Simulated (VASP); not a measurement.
# SbPd3 (Fm-3m) in VASP: relaxation of volume and atoms at fixed shape with PBEsol

Aim: the relaxation of volume and atoms at fixed shape of SbPd3 with PBEsol.

All numbers are computed with VASP 6.6.1; they aren't measurements. Logs are shortened: lines on timing, memory, paths and dates and some standing lists are left out, and cuts for length are marked.

**1. The cell of the first run**

Symmetry: Fm-3m, No. 225, cubic system. Conventional cell: a = 6.388 Å, b = 6.388 Å, c = 6.388 Å, α = 90.00°, β = 90.00°, γ = 90.00°. Sb (site symmetry m-3m) has 14 Pd at 2.77 to 3.19 Å within 3.6 Å. Within 3.6 Å of Pd (site symmetry -43m) lie 10 Pd at 2.77 to 3.19 Å and 4 Sb at 2.77 Å. Within 3.6 Å of Pd (site symmetry m-3m) lie 8 Pd at 2.77 Å and 6 Sb at 3.19 Å.

**2. Relaxation of volume and atoms at fixed shape, PBEsol**

Contents of INCAR:

```
SYSTEM = SbPd3
ALGO = Normal
EDIFF = 1E-7
EDIFFG = -0.03
ENCUT = 500
GGA = PS
GGA_COMPAT = .FALSE.
IBRION = 2
ISIF = 8
ISMEAR = -1
LASPH = .TRUE.
LCHARG = .FALSE.
LREAL = .FALSE.
LWAVE = .FALSE.
NELM = 120
NELMIN = 4
NSW = 80
PREC = Accurate
SIGMA = 0.1
```

Contents of KPOINTS:

```
k-points
0
G
  6 6 6
  0 0 0
```

Contents of POSCAR:

```
SbPd3
1.0
    0.0000000000      3.1938780000      3.1938780000
    3.1938780000      0.0000000000      3.1938780000
    3.1938780000      3.1938780000      0.0000000000
Sb Pd
1 3
Direct
    0.5000000000      0.5000000000      0.5000000000
    0.7500000000      0.7500000000      0.7500000000
    0.2500000000      0.2500000000      0.2500000000
    0.0000000000      0.0000000000      0.0000000000
```

Potentials or basis: VASP PAW PBE potentials, release 64 (Sb, Pd).

On the command line:

```console
$ cat potpaw_PBE.64/Sb/POTCAR potpaw_PBE.64/Pd/POTCAR > POTCAR
$ mpirun -np 1 vasp_std > vasp.out
```

OUTCAR:

```text
SYSTEM = SbPd3
   EDIFF = 1E-7
   EDIFFG = -0.03
   ENCUT = 500
   GGA = PS
   IBRION = 2
   ISIF = 8
   ISMEAR = -1
   LASPH = .TRUE.
   LREAL = .FALSE.
   NELM = 120
   NELMIN = 4
   NSW = 80
   PREC = Accurate

 ion  position               nearest neighbor table
   1  0.500  0.500  0.500-   2 2.77   3 2.77   3 2.77   3 2.77   3 2.77   2 2.77   2 2.77   2 2.77
                             4 3.19   4 3.19   4 3.19   4 3.19   4 3.19   4 3.19
   2  0.750  0.750  0.750-   1 2.77   4 2.77   1 2.77   1 2.77   1 2.77   4 2.77   4 2.77   4 2.77
                             3 3.19   3 3.19   3 3.19   3 3.19   3 3.19   3 3.19
   3  0.250  0.250  0.250-   1 2.77   4 2.77   4 2.77   4 2.77   4 2.77   1 2.77   1 2.77   1 2.77
                             2 3.19   2 3.19   2 3.19   2 3.19   2 3.19   2 3.19
   4  0.000  0.000  0.000-   2 2.77   3 2.77   2 2.77   2 2.77   2 2.77   3 2.77   3 2.77   3 2.77
                             1 3.19   1 3.19   1 3.19   1 3.19   1 3.19   1 3.19

  LATTYP: Found a face centered cubic cell.
 ALAT       =     6.3877560000

  Lattice vectors:

 A1 = (   0.0000000000,   3.1938780000,   3.1938780000)
 A2 = (   3.1938780000,   0.0000000000,   3.1938780000)
 A3 = (   3.1938780000,   3.1938780000,   0.0000000000)

Analysis of symmetry for initial positions (statically):
=====================================================================
 Subroutine PRICEL returns:
 Original cell was already a primitive cell.

 Routine SETGRP: Setting up the symmetry group for a
 face centered cubic supercell.

 Subroutine GETGRP returns: Found 48 space group operations
 (whereof 48 operations were pure point group operations)
 out of a pool of 48 trial point group operations.

The static configuration has the point symmetry O_h .

Analysis of symmetry for dynamics (positions and initial velocities):
=====================================================================
 Subroutine PRICEL returns:
 Original cell was already a primitive cell.

 Routine SETGRP: Setting up the symmetry group for a
 face centered cubic supercell.

 Subroutine GETGRP returns: Found 48 space group operations
 (whereof 48 operations were pure point group operations)
 out of a pool of 48 trial point group operations.

The dynamic configuration has the point symmetry O_h .

 Subroutine INISYM returns: Found 48 space group operations
 (whereof 48 operations are pure point group operations),
 and found     1 'primitive' translations

----------------------------------------------------------------------------------------

                                     Primitive cell

  volume of cell :      65.1606

  direct lattice vectors                    reciprocal lattice vectors
     0.000000000  3.193878000  3.193878000    -0.156549499  0.156549499  0.156549499
     3.193878000  0.000000000  3.193878000     0.156549499 -0.156549499  0.156549499
     3.193878000  3.193878000  0.000000000     0.156549499  0.156549499 -0.156549499

  length of vectors
     4.516825584  4.516825584  4.516825584     0.271151686  0.271151686  0.271151686

  position of ions in fractional coordinates (direct lattice)
     0.500000000  0.500000000  0.500000000
     0.750000000  0.750000000  0.750000000
     0.250000000  0.250000000  0.250000000
     0.000000000  0.000000000  0.000000000

  ion indices of the primitive-cell ions
   primitive index   ion index
                 1           1
                 2           2
                 3           3
                 4           4

----------------------------------------------------------------------------------------

 KPOINTS: k-points

Automatic generation of k-mesh.
 Grid dimensions read from file:
 generate k-points for:    6    6    6

 Generating k-lattice:

  Cartesian coordinates                     Fractional coordinates (reciprocal lattice)
    -0.026091583  0.026091583  0.026091583     0.166666667  0.000000000  0.000000000
     0.026091583 -0.026091583  0.026091583     0.000000000  0.166666667  0.000000000
     0.026091583  0.026091583 -0.026091583     0.000000000  0.000000000  0.166666667

  Length of vectors
     0.045191948  0.045191948  0.045191948

  Shift w.r.t. Gamma in fractional coordinates (k-lattice)
     0.000000000  0.000000000  0.000000000

 Subroutine IBZKPT returns following result:
 ===========================================

 Found     16 irreducible k-points:

 Following reciprocal coordinates:
            Coordinates               Weight
  0.000000  0.000000  0.000000      1.000000
  0.166667  0.000000  0.000000      8.000000
  0.333333  0.000000  0.000000      8.000000
  0.500000  0.000000  0.000000      4.000000
  0.166667  0.166667  0.000000      6.000000
  0.333333  0.166667  0.000000     24.000000
[... 8 lines left out ...]
 -0.333333  0.333333  0.166667     24.000000
 -0.333333  0.500000  0.166667     12.000000
   k-points           NKPTS =     16   k-points in BZ     NKDIM =     16   number of bands    NBANDS=     21
   number of dos      NEDOS =    301   number of ions     NIONS =      4
   total plane-waves  NPLWV =  46656
   dimension x,y,z NGX =    36 NGY =   36 NGZ =   36
   dimension x,y,z NGXF=    72 NGYF=   72 NGZF=   72
   ions per type =               1   3
   NGX,Y,Z   is equivalent  to a cutoff of  13.25, 13.25, 13.25 a.u.
   NGXF,Y,Z  is equivalent  to a cutoff of  26.50, 26.50, 26.50 a.u.
 SYSTEM =  SbPd3
   PREC   = accura    normal or accurate (medium, high low for compatibility)
   ISTART =      0    job   : 0-new  1-cont  2-samecut
   ICHARG =      2    charge: 1-file 2-atom 10-const
   ISPIN  =      1    spin polarized calculation?
   LNONCOLLINEAR =      F non collinear calculations
   LSORBIT =      F    spin-orbit coupling
   LASPH  =      T    aspherical Exc in radial PAW
   ENCUT  =  500.0 eV  36.75 Ry    6.06 a.u.   8.24  8.24  8.24*2*pi/ulx,y,z
   NELM   =    120;   NELMIN=  4; NELMDL= -5     # of ELM steps
   EDIFF  = 0.1E-06   stopping-criterion for ELM
   LREAL  =      F    real-space projection
   EDIFFG = -.3E-01   stopping-criterion for IOM
   NSW    =     80    number of steps for IOM
   IBRION =      2    ionic relax: 0-MD 1-quasi-New 2-CG
   NFREE  =      1    steps in history (QN), initial steepest desc. (CG)
   ISIF   =      8    stress and relaxation
   ISYM   =      2    0-nonsym 1-usesym 2-fastsym
   POTIM  = 0.5000    time-step for ionic-motion
   TEBEG  =    0.0;   TEEND  =   0.0 temperature during run
   PSTRESS=    0.0 pullay stress
   NELECT =      35.0000    total number of electrons
   NUPDOWN=      -1.0000    fix difference up-down
   EMIN   =  10.00;   EMAX   =-10.00  energy-range for DOS
   EFERMI =   0.00;   METHOD = LEGACY
   ISMEAR =    -1;   SIGMA  =   0.10  broadening in eV -4-tet -1-fermi 0-gaus
   EFERMI_NEDOS =   21; number of points for ismear=-14 and -15
   IALGO  =     38    algorithm
   IMIX   =      4    mixing-type and parameters
     AMIX     =   0.40;   BMIX     =  1.00
     AMIX_MAG =   1.60;   BMIX_MAG =  1.00
  volume/ion in A,a.u.               =      16.29       109.93
  Fermi-wavevector in a.u.,A,eV,Ry     =   1.330769  2.514788 24.095168  1.770945
  Thomas-Fermi vector in A             =   2.459830
   LORBIT       =      0    0 simple, 1 ext, 2 COOP (PROOUT), +10 PAW based schemes
   GGA     = PS    functional components
   LHFCALC =     F    Hartree Fock is set to
   AEXX    =    0.0000 exact exchange contribution
   IVDW    =     0    specifies the selected vdW correction
   LEPSILON=     F    determine dielectric tensor
   LRPA    =     F    only Hartree local field effects (RPA)
 conjugate gradient relaxation of ions
 non-spin polarized calculation
  energy-cutoff  :      500.00
  volume of cell :       65.16
 maximum number of plane-waves:      1676
 NGX is ok and might be reduce to    36
   NGX = 17   NGY = 17   NGZ = 17

--------------------------------------- Ionic step        1  -------------------------------------------

 number of electron      34.9999996 magnetization

 Free energy of the ion-electron system (eV)
  ---------------------------------------------------
  ext. energy  EPLUGINS =         0.00000000
  ---------------------------------------------------
  free energy    TOTEN  =       -23.99348355 eV

  energy without entropy =      -23.91280607  energy(sigma->0) =      -23.95314481

------------------------ aborting loop because EDIFF is reached ----------------------------------------

  FORCE on cell =-STRESS in cart. coord.  units (eV):
  Direction    XX          YY          ZZ          XY          YZ          ZX
  --------------------------------------------------------------------------------------
  -------------------------------------------------------------------------------------
  Total       -1.5787412     -1.5787412     -1.5787412      0.0000000      0.0000000     -0.0000000
  in kB      -38.8183032    -38.8183032    -38.8183032      0.0000000      0.0000000     -0.0000000
  external PRESSURE =     -38.8183032 kB  Pullay stress =       0.0000000 kB
[... 61 lines left out ...]
  energy  without entropy=      -23.9029619466  energy(sigma->0) =      -23.93819356

--------------------------------------- Ionic step        3  -------------------------------------------

 number of electron      35.0000004 magnetization

 Free energy of the ion-electron system (eV)
  ---------------------------------------------------
  ext. energy  EPLUGINS =         0.00000000
  ---------------------------------------------------
  free energy    TOTEN  =       -24.01298122 eV

  energy without entropy =      -23.93691451  energy(sigma->0) =      -23.97494787

 E-fermi :  11.0241     XC(G=0): -12.8864

 val. band max:       11.0135998167   @ k =   0.5000   0.3333   0.1667
 cond. band min:      11.0346356259   @ k =   0.5000   0.3333   0.1667
 fundamental gap:      0.0210358092
 Fermi energy:        11.0241420109

 k-point     1 :       0.0000    0.0000    0.0000
  band No.  band energies     occupation
      1      -0.8242      2.00000
      2       5.6064      2.00000
      3       5.6064      2.00000
      4       5.6064      2.00000
      5       6.0827      2.00000
      6       6.0827      2.00000
[... 404 lines left out ...]
  FREE ENERGIE OF THE ION-ELECTRON SYSTEM (eV)
  ---------------------------------------------------
  free  energy   TOTEN  =       -24.0129812220 eV

  energy  without entropy=      -23.9369145130  energy(sigma->0) =      -23.97494787

 reached required accuracy - stopping structural energy minimisation
```

Run time: 88 s. Hardware: 1 thread of Intel Xeon 8481C, shared host; peak memory 0.21 GiB.

Results:

* Free energy: -24.0130 eV
* Relaxed volume: 15.90 Å³/atom
* Relaxed cell: a = 4.481 Å, b = 4.481 Å, c = 4.481 Å, α = 60.00°, β = 60.00°, γ = 60.00°
* Space group after relaxing (to 0.1 Å): Fm-3m (No. 225)
* Energy gained by relaxing: 4.9 meV/atom
* Ionic steps: 3
* Pressure after relaxing: 0.0 GPa
* Band gap on the k mesh: zero (an odd number of electrons rules out a gap without spin polarisation)

The path:
```tsv
step	energy change (eV)	largest force (eV/Å)	pressure (GPa)	volume (Å³)
1	0.0000	0.0000	-3.88	65.16
2	0.0201	0.0000	6.31	61.51
3	-0.0195	0.0000	-0.03	63.61
```

Final structure:
```
Sb Pd
1.0
     0.00000    3.16831    3.16831
     3.16831    0.00000    3.16831
     3.16831    3.16831    0.00000
Sb Pd
1 3
Direct
  0.50000 0.50000 0.50000
  0.75000 0.75000 0.75000
  0.25000 0.25000 0.25000
  0.00000 0.00000 0.00000
```

Caveat: the PAW data sets were made with another functional, which shifts forces and pressure a little; spin-orbit coupling is left out, which moves the levels of the heavy elements.

The gap in the log of VASP goes by the Fermi energy; the results here count the filled bands.